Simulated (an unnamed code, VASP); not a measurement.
# Cross-check of SrClF between VASP and the unnamed code

Wanted: the spread between two codes on one cell, functional and k mesh.

Calculated with the unnamed code; plane waves, with VASP 6.6.1 beside it; single point at LDA.

### 1. Set-up

The structure is tetragonal, space group P4/nmm (No. 129). The conventional cell has a = 4.126 Å, b = 4.126 Å, c = 6.958 Å, α = 90.00°, β = 90.00°, γ = 90.00°. Sr has 4 F at 2.49 Å and 6 Cl at 3.07 to 3.89 Å nearest. Cl has 6 Sr at 3.07 to 3.89 Å nearest. Nearest to F lie 4 Sr at 2.49 Å. Farther neighbours and most contacts between anions are not listed.

As a file:

```xyz
6
Lattice="4.1259 0.0000 0.0000 0.0000 4.1259 0.0000 0.0000 0.0000 6.9579" Properties=species:S:1:pos:R:3 pbc="T T T"
Sr    2.0629    0.0000    1.4020
Sr    0.0000    2.0629    5.5559
Cl    2.0629    0.0000    4.4732
Cl    0.0000    2.0629    2.4847
F     0.0000    0.0000    0.0000
F     2.0629    2.0629    0.0000
```

### 2. VASP: single point, LDA

A single point gives forces, pressure and levels at one fixed geometry, so differences don't come from the geometry; what else differs is listed under the comparison.

Lines of VASP's logs that name or quote its potential files are left out.

INCAR

```
SYSTEM = SrClF
PREC = Accurate
ENCUT = 520
EDIFF = 1E-07
NELM = 100
ISMEAR = 0
SIGMA = 0.01
LREAL = .FALSE.
ALGO = Normal
GGA = CA
NBANDS = 30
LORBIT = 11
LWAVE = .FALSE.
LCHARG = .FALSE.
KPAR = 2
```

POSCAR

```
SrClF
1.0
    4.1259000000      0.0000000000      0.0000000000
    0.0000000000      4.1259000000      0.0000000000
    0.0000000000      0.0000000000      6.9579000000
Sr Cl F
2 2 2
Direct
    0.5000000000      0.0000000000      0.2015000000
    0.0000000000      0.5000000000      0.7985000000
    0.5000000000      0.0000000000      0.6429000000
    0.0000000000      0.5000000000      0.3571000000
    0.0000000000      0.0000000000      0.0000000000
    0.5000000000      0.5000000000      0.0000000000
```

KPOINTS

```
Automatic mesh
0
Gamma
6 6 4
0 0 0
```

The projector-augmented-wave data sets are Sr_sv, Cl and F (PBE family, release 64).

Command:

```bash
> mpirun -np 2 vasp_std
```

Numbers of over 12 decimals in the logs are rounded to 6 here.

The program printed:

```text
[banner, memory and clock lines left out]
running    2 mpi-ranks, on    1 nodes
 distrk:  each k-point on    1 cores,    2 groups
 distr:  one band on    1 cores,    1 groups

 POSCAR found type information on POSCAR SrClF
 POSCAR found :  3 types and       6 ions
|                                                                             |
|               ----> ADVICE to this user running VASP <----                  |
|                                                                             |
|     You enforced a specific xc type in the INCAR file but a different       |
|     [... a line on the potential file left out ...]
|     I HOPE YOU KNOW WHAT YOU ARE DOING!                                     |
|                                                                             |

 LDA part: xc-table for (Slater(with rela. corr.)+CA(PZ))
 , standard interpolation
 POSCAR, INCAR and KPOINTS ok, starting setup
 FFT: planning ... GRIDC
 FFT: planning ... GRID_SOFT
 FFT: planning ... GRID
 WAVECAR not read
 entering main loop
       N       E                     dE             d eps       ncg     rms          rms(c)
DAV:   1     0.318695896936E+03    0.31870E+03   -0.24052E+04  1800   0.148E+03
DAV:   2    -0.126886072378E+02   -0.33138E+03   -0.32012E+03  2368   0.323E+02
DAV:   3    -0.342335843971E+02   -0.21545E+02   -0.21477E+02  2582   0.801E+01
DAV:   4    -0.348776930806E+02   -0.64411E+00   -0.64317E+00  2688   0.119E+01
DAV:   5    -0.348932166135E+02   -0.15524E-01   -0.15522E-01  2310   0.150E+00    0.222E+01
DAV:   6    -0.333513137563E+02    0.15419E+01   -0.68869E+00  2088   0.136E+01    0.172E+01
DAV:   7    -0.332573217328E+02    0.93992E-01   -0.59060E-01  2450   0.434E+00    0.645E+00
DAV:   8    -0.332354250332E+02    0.21897E-01   -0.48898E-02  2606   0.155E+00    0.446E-01
DAV:   9    -0.332356151835E+02   -0.19015E-03   -0.12121E-02  2504   0.594E-01    0.251E-01
DAV:  10    -0.332355578912E+02    0.57292E-04   -0.19374E-03  2136   0.253E-01    0.855E-02
DAV:  11    -0.332355226571E+02    0.35234E-04   -0.30544E-04  2384   0.104E-01    0.574E-02
DAV:  12    -0.332355178032E+02    0.48539E-05   -0.46365E-05  2394   0.388E-02    0.221E-02
DAV:  13    -0.332355176061E+02    0.19711E-06   -0.60174E-06  2200   0.154E-02    0.809E-03
DAV:  14    -0.332355172570E+02    0.34903E-06   -0.30238E-06  2154   0.114E-02    0.273E-03
DAV:  15    -0.332355172799E+02   -0.22872E-07   -0.34344E-07  1912   0.330E-03
   1 F= -.33235517E+02 E0= -.33235517E+02  d E =-.528693E-72
```

OUTCAR, selected parts (step 2):

```text
ion  position               nearest neighbor table
   1  0.500  0.000  0.202-   5 2.49   6 2.49   6 2.49   5 2.49   3 3.07   4 3.11   4 3.11   4 3.11
                             4 3.11   3 3.89   2 4.05   2 4.05   2 4.05   2 4.05   2 5.08   2 5.08
   2  0.000  0.500  0.798-   5 2.49   6 2.49   5 2.49   6 2.49   4 3.07   3 3.11   3 3.11   3 3.11
                             3 3.11   4 3.89   1 4.05   1 4.05   1 4.05   1 4.05   1 5.08   1 5.08
   3  0.500  0.000  0.643-   1 3.07   2 3.11   2 3.11   2 3.11   2 3.11   1 3.89
   4  0.000  0.500  0.357-   2 3.07   1 3.11   1 3.11   1 3.11   1 3.11   2 3.89
   5  0.000  0.000  0.000-   1 2.49   2 2.49   2 2.49   1 2.49
   6  0.500  0.500  0.000-   1 2.49   2 2.49   1 2.49   2 2.49

  LATTYP: Found a simple tetragonal cell.
 ALAT       =     4.1259000000
 C/A-ratio  =     1.6863956955

 Subroutine GETGRP returns: Found 16 space group operations
 (whereof  8 operations were pure point group operations)

The static configuration has the point symmetry D_2d.
 The point group associated with its full space group is D_4h.

 Found     30 irreducible k-points:

   k-points           NKPTS =     30   k-points in BZ     NKDIM =     30   number of bands    NBANDS=     30

   dimension x,y,z NGX =    32 NGY =   32 NGZ =   54
   dimension x,y,z NGXF=    64 NGYF=   64 NGZF=  108

   ENCUT  =  520.0 eV  38.22 Ry    6.18 a.u.   7.67  7.67 12.94*2*pi/ulx,y,z

   NELECT =      48.0000    total number of electrons

 k-points in reciprocal lattice and weights: Automatic mesh
   0.00000000  0.00000000  0.00000000       0.007
   0.16666667  0.00000000  0.00000000       0.028
   0.33333333  0.00000000  0.00000000       0.028
   0.50000000  0.00000000  0.00000000       0.014
   0.16666667  0.16666667  0.00000000       0.028
   0.33333333  0.16666667  0.00000000       0.056
   0.50000000  0.16666667  0.00000000       0.028
   0.33333333  0.33333333  0.00000000       0.028
   0.50000000  0.33333333  0.00000000       0.028
[...]
0.50000000  0.33333333  0.50000000       0.028
   0.50000000  0.50000000  0.50000000       0.007

 average (electrostatic) potential at core
       1 -37.2128       2 -37.2128       3 -92.7122       4 -92.7122       5 -76.4513
       6 -76.4513

 E-fermi :   0.2840

 k-point     1 :       0.0000    0.0000    0.0000
  band No.  band energies     occupation
    ...
     20      -0.8154      2.00000
     21      -0.8154      2.00000
     22       0.1149      2.00000
     23       0.1588      2.00000
     24       0.1588      2.00000
     25       5.7646      0.00000
     26       5.9299      0.00000
     27       7.2871      0.00000
     28       7.6913      0.00000
     29       7.8542      0.00000
    ...

 k-point     2 :       0.1667    0.0000    0.0000
  band No.  band energies     occupation
    ...
     20      -0.9069      2.00000
     21      -0.7950      2.00000
     22      -0.1463      2.00000
     23       0.0458      2.00000
     24       0.0862      2.00000
     25       6.2625      0.00000
     26       6.5355      0.00000
     27       7.3889      0.00000
     28       7.6940      0.00000
     29       8.1049      0.00000
    ...

 k-point     3 :       0.3333    0.0000    0.0000
  band No.  band energies     occupation
    ...
     20      -1.0393      2.00000
     21      -0.7039      2.00000
     22      -0.3301      2.00000
     23      -0.2192      2.00000
     24      -0.0124      2.00000
     25       7.1784      0.00000
     26       7.2049      0.00000
     27       7.5402      0.00000
     28       7.6649      0.00000
     29       7.7246      0.00000
    ...

  Total       -3.0674087     -3.0674087     -2.9450414      0.0000000      0.0000000     -0.0000000
  in kB      -41.4922175    -41.4922175    -39.8369806      0.0000000      0.0000000     -0.0000000
  external PRESSURE =     -40.9404719 kB  Pullay stress =       0.0000000 kB

  energy-cutoff  :      520.00
  volume of cell :      118.44
      direct lattice vectors                 reciprocal lattice vectors
     4.125900000  0.000000000  0.000000000     0.242371361  0.000000000  0.000000000
     0.000000000  4.125900000  0.000000000     0.000000000  0.242371361  0.000000000
     0.000000000  0.000000000  6.957900000     0.000000000  0.000000000  0.143721525

 POSITION                                       TOTAL-FORCE (eV/Angst)
 -----------------------------------------------------------------------------------
      2.06295      0.00000      1.40202         0.000000     -0.000000     -0.190888
      0.00000      2.06295      5.55588         0.000000      0.000000      0.190888
      2.06295      0.00000      4.47323        -0.000000     -0.000000      0.061315
      0.00000      2.06295      2.48467        -0.000000     -0.000000     -0.061315
      0.00000      0.00000      0.00000         0.000000     -0.000000     -0.000000
      2.06295      2.06295      0.00000         0.000000      0.000000     -0.000000
 -----------------------------------------------------------------------------------
    total drift:                                0.000000     -0.000000     -0.000000

  FREE ENERGIE OF THE ION-ELECTRON SYSTEM (eV)
  ---------------------------------------------------
  free  energy   TOTEN  =       -33.2355172799 eV

  energy  without entropy=      -33.2355172799  energy(sigma->0) =      -33.23551728

 total charge
# of ion       s       p       d       tot
------------------------------------------
    1        1.994   5.725   0.178   7.898
    2        1.994   5.725   0.178   7.898
    3        1.574   3.517   0.000   5.091
    4        1.574   3.517   0.000   5.091
    5        1.725   4.349   0.000   6.074
    6        1.725   4.349   0.000   6.074
--------------------------------------------------
tot         10.587  27.182   0.357  38.126

[... 3 further parts left out ...]
```

The PAW data sets were made with PBE, though LDA sets exist; this is a small mismatch.

### 3. The unnamed code: single point, LDA

The unnamed code runs on its default PAW (the set named soft_2) files.

The same cell, functional (in two slightly different forms), mesh and smearing now go to the unnamed code, which takes its cutoff from its data sets.

input.yaml

```yaml
crystal:
  lattice:
    - [4.1259, 0.0, 0.0]
    - [0.0, 4.1259, 0.0]
    - [0.0, 0.0, 6.9579]
  atoms:
    - { symbol: Sr, position: [0.5, 0.0, 0.2015] }
    - { symbol: Sr, position: [0.0, 0.5, 0.7985] }
    - { symbol: Cl, position: [0.5, 0.0, 0.6429] }
    - { symbol: Cl, position: [0.0, 0.5, 0.3571] }
    - { symbol: F, position: [0.0, 0.0, 0.0] }
    - { symbol: F, position: [0.5, 0.5, 0.0] }
hamiltonian:
  xc: lda
  pseudopotentials: { kind: paw }
kpoints:
  mp_grid: { grid: [6, 6, 4] }
scf:
  occupations: { method: gaussian, width: 0.01 }
  n_extra_bands: 5
output:
  forces: true
  stress: true
  eigenvalues: true
```

Command:

```bash
> dft run input.yaml --threads 4 --pin off --max-ram 9216MiB --backend cpu --events-out ev --progress --plain --runs-dir out
```

The program printed:

```text
scf.n_extra_bands = 5 over 24 filled bands (N_el = 48.0): the run solves 29 bands
Engine: dft, x86_64-unknown-linux-gnu
Pseudopotentials: kind: paw
Pseudopotential: Sr, paw, valence charge 10, recommended cutoff 420 eV (normal), Sr.paw
Pseudopotential: Cl, paw, valence charge 7, recommended cutoff 420 eV (normal), Cl.paw
Pseudopotential: F, paw, valence charge 7, recommended cutoff 420 eV (normal), F.paw
Functional definition: SPW92
  exchange = slater_x
  correlation = pw_c
Crystal: 6 atoms, lattice volume = 118.445 Å³
Basis set: ecut = 420 eV, 2311 PW (Γ)
Bands: 29, of which v1, the nominal top of the filled ones, is band 24 counted from 1 (23 counted from 0)
Symmetry: 16 space group operations
Space group: P4/nmm (ITA 129), of the structure as read, at distance tolerance 4.9e-5 Å
k-points: 30 of 144
Non-local potential: Sr, projectors of the file, l = 0: 3, l = 1: 2, l = 2: 2
Non-local potential: Cl, projectors of the file, l = 0: 2, l = 1: 2, l = 2: 2
Non-local potential: F, projectors of the file, l = 0: 2, l = 1: 2, l = 2: 1
PAW form: soft (Blöchl's): semilocal exchange-correlation on the pseudo side does not see the compensation charge
PAW frozen core: Sr, regenerated for the run's functional, and the local potential with it (the file was generated under x = pbe(κ = 0.804, μ = 0.219515), c = pbe(β = 0.066725))
PAW frozen core: Cl, regenerated for the run's functional, and the local potential with it (the file was generated under x = pbe(κ = 0.804, μ = 0.219515), c = pbe(β = 0.066725))
PAW frozen core: F, regenerated for the run's functional, and the local potential with it (the file was generated under x = pbe(κ = 0.804, μ = 0.219515), c = pbe(β = 0.066725))
PAW one-centre angular grid: Sr, 110 points (default); XC on 64 Gauss nodes
PAW one-centre angular grid: Cl, 110 points (default); XC on 64 Gauss nodes
PAW one-centre angular grid: F, 110 points (default); XC on 64 Gauss nodes
Initial density: superposition of atomic densities (neutral atoms: chi_scale 0, normalization atom), corrected by the library's trained network
Initial wavefunctions: pseudopotential atomic-orbital guess
Functional: x = slater, c = lda
SCF iter   1: F=—  HF=-10578.737781 eV  |F-HF|=—  |Δ(HF+E_count)|=         —  Δρ=1.29e-2  dr2=1.52e-1  ethr=1.77e-3  ⟨swp⟩=10.8  Hψ=5471  notcnv=0
preconditioner: auto → Resta (q_TF=auto, 2.347 Å⁻¹)  ε∞=3.2  [insulator: Δε(μ)=5.457 eV  Ē_g=15.148 eV  σ=0.010 eV  W_gap=1.00  n_scr=28 (ndim 8)  ℏωp=22.6 eV  f_vac=0.002  D(μ)=0.00/eV (n_scr^D=0)  ε∞_Penn≈3.2]
SCF iter   2: F=—  HF=-10578.696536 eV  |F-HF|=—  |Δ(HF+E_count)|=   4.12e-2  Δρ=4.58e-3  dr2=1.38e-2  ethr=3.18e-4  ⟨swp⟩=2.8  Hψ=1948  notcnv=0  defer=28
SCF iter   3: F=—  HF=-10578.693388 eV  |F-HF|=—  |Δ(HF+E_count)|=   3.15e-3  Δρ=1.96e-3  dr2=3.39e-3  ethr=2.88e-5  ⟨swp⟩=2.9  Hψ=1562  notcnv=0  defer=30
SCF iter   4: F=—  HF=-10578.692623 eV  |F-HF|=—  |Δ(HF+E_count)|=   7.65e-4  Δρ=5.61e-4  dr2=3.32e-4  ethr=7.07e-6  ⟨swp⟩=2.8  Hψ=1162  notcnv=0  defer=30
SCF iter   5: F=—  HF=-10578.692558 eV  |F-HF|=—  |Δ(HF+E_count)|=   6.53e-5  Δρ=7.66e-5  dr2=6.90e-6  ethr=6.92e-7  ⟨swp⟩=2.0  Hψ=1095  notcnv=0  defer=30
SCF iter   6: F=—  HF=-10578.692564 eV  |F-HF|=—  |Δ(HF+E_count)|=   6.59e-6  Δρ=7.62e-6  dr2=7.45e-8  ethr=2.08e-10  ⟨swp⟩=10.2  Hψ=5466  notcnv=0
SCF iter   7: F=-10578.692564 eV  HF=-10578.692564 eV  |F-HF|=1.86e-10  |Δ(HF+E_count)|=   1.26e-8  Δρ=1.68e-6  dr2=2.58e-9  ethr=1.55e-10  ⟨swp⟩=3.1  Hψ=3393  notcnv=0
SCF 1 converged in 7 iterations: F = -10578.692564 eV  dr2 = 2.58e-9
  greatest PAW one-centre occupation: 0.986 electrons in one spin orbital (limit 2), on the Sr atom at site 1 (counted from 0), in its partial waves of l = 0
SCF converged after 7 iterations
Free energy (F): -10578.692564 eV
Harris-Foulkes:  -10578.692564 eV  (|F-HF|=1.86e-10)
Internal energy: -10578.692564 eV  (E = F + TS)
E sigma→0 (E₀):  -10578.692564 eV
Fermi energy:    7.098452 eV
--- Per-component energies (eV) ---
  E_band       = -257.208144
  E_kinetic    = 1224.094295
  E_local      = -3079.783576  (includes V_loc(G=0)·N_el)
  E_nonlocal   = 623.775232
  E_hartree    = 981.560867
  E_xc         = -712.991964
  E_vxc        = -771.110441  (∫ρ·V_xc dr)
  E_paw        = -6819.673400  (= ΣΔE_a)
  E_vpaw       = -217.310431  (= ΣTr[D̂ρ^β])
  E_aug_tail   = 0.004263  (compensation charges beyond the density's cutoff)
  E_ewald      = -2796.874040
  E_core_change = 1.195758  (= ΣΔE_core)
  E_smearing   = -0.000000  (= −TS)
  E_closure    = 0.000000  (closes the sum)
  Σ components = -10578.692564   (vs F -10578.692564, Δ=0.00e0)
--- Forces (eV/Å), atoms counted from 1 ---
  atom   1  Sr     0.00000000     0.00000000    -0.24181711
  atom   2  Sr     0.00000000     0.00000000     0.24181711
  atom   3  Cl     0.00000000     0.00000000     0.06353403
  atom   4  Cl     0.00000000     0.00000000    -0.06353403
  atom   5  F      0.00000000     0.00000000    -0.00000000
  atom   6  F      0.00000000     0.00000000     0.00000000
  max |Σ_I F_I| component: 0.00e0 eV/Å
--- Stress (GPa, compression-positive) ---
       -4.439524       0.000000       0.000000
        0.000000      -4.439524       0.000000
        0.000000       0.000000      -4.244347
  P = ⅓ Tr σ = -4.3745 GPa (-43.745 kbar)
--- Band table (eV; the first three rows and the last of 30) ---
  k-point 0: bands = [... 20 lower, 3.3240, 4.2511, 4.2944, 4.2944, 9.9025, 10.0584, 11.4284, 11.8191, ... 1 higher]
  k-point 1: bands = [... 20 lower, 3.3910, 4.0003, 4.2694, 4.2694, 10.1199, 10.4909, 11.4387, 11.8882, ... 1 higher]
  k-point 2: bands = [... 20 lower, 3.4582, 3.6394, 4.2410, 4.2410, 10.7054, 10.7099, 11.1719, 11.7675, ... 1 higher]
  k-point 29: bands = [... 20 lower, 3.6991, 3.6991, 3.8589, 3.8589, 12.4158, 12.4158, 12.6191, 12.6191, ... 1 higher]
```

Wall time 3.1 s (4 threads of AMD EPYC 7B13 (Zen 3), shared host); peak memory 0.48 GiB; 6.7 s of CPU time.

The run ends at a pressure of -4.37 GPa, with forces up to 0.24 eV/Å.

### 4. Comparison

Known differences besides the PAW data sets themselves: the two LDA forms differ slightly; the cutoff is 420 eV in the unnamed code and 520 eV in VASP; the unnamed code makes its cores anew for this functional, VASP keeps those of its PBE data sets. Total energies have different zeros and are not compared.

The two programs side by side:

| quantity | unnamed code | VASP | difference |
| --- | --- | --- | --- |
| pressure (GPa) | -4.37 | -4.09 | -0.28 |
| gap on the k mesh (eV) | 5.608 | 5.606 | +0.002 |

Forces (eV/Å; atoms numbered as in POSCAR):

| atom | unnamed code x, y, z | VASP x, y, z |
| --- | --- | --- |
| Sr1 | 0.000, 0.000, -0.242 | 0.000, 0.000, -0.191 |
| Sr2 | 0.000, 0.000, 0.242 | 0.000, 0.000, 0.191 |
| Cl3 | 0.000, 0.000, 0.064 | 0.000, 0.000, 0.061 |
| Cl4 | 0.000, 0.000, -0.064 | 0.000, 0.000, -0.061 |
| F5 | 0.000, 0.000, 0.000 | 0.000, 0.000, 0.000 |
| F6 | 0.000, 0.000, 0.000 | 0.000, 0.000, 0.000 |

The forces differ by 17 meV/Å r.m.s., which is 25.4 % of the r.m.s. force of 0.07 eV/Å (both taken over all components). The unnamed code's pressure holds a Pulay correction of 0.29 GPa; VASP's holds none.

### 5. Further runs

The difference is large enough to ask for its cause, so further runs change the set-up of one program at a time, as the table lists.

| run | r.m.s. force difference (meV/Å) |
| --- | --- |
| as above | 17 |
| cores kept as stored, as VASP does, whose cores stay as stored | 17 |
| unnamed code's all-electron LAPW method | 17 |
| unnamed code's larger PAW set (cutoff 1300 eV) | 17 |
| norm-conserving potentials (cutoff 1143 eV) | 21 |

Wall times of the further runs, in the table's order: the unnamed code 1.4 s, the unnamed code 13 s, the unnamed code 7.4 s and the unnamed code 5.1 s, on 4 threads of AMD EPYC 7B13 (Zen 3), shared host.

### 6. Summary of results

```json
{
  "r.m.s. force difference (single point, LDA)": "17 meV/Å"
}
```

The r.m.s. force difference is 17 meV/Å (single point, LDA), beyond the 12 meV/Å picked in this series as the mark of a large difference. For single point, LDA: no further run halves the r.m.s. force difference; only the unnamed code's side was varied, and the unnamed code's runs with other potentials lie closer to each other than to VASP, which for this quantity points to VASP's side; this was not tested here. The all-electron run, which needs no data set, lies 17 meV/Å from VASP, against 17 for the unnamed code's PAW result. How closely two codes agree says nothing of how well the functional describes the real material.

[Lines on the potential files, build, host, timing and source positions are cut from VASP's logs without a mark.]

[Logs are printed without paths, hosts, clocks, repeated set-up lines and the standing remarks that a program may print on its own settings, such as how far it seeks lower states.]

[Hosts, paths, dates, database ids (printed as entryN), source tags and the programs' standing remarks are cut or masked in the printed files.]
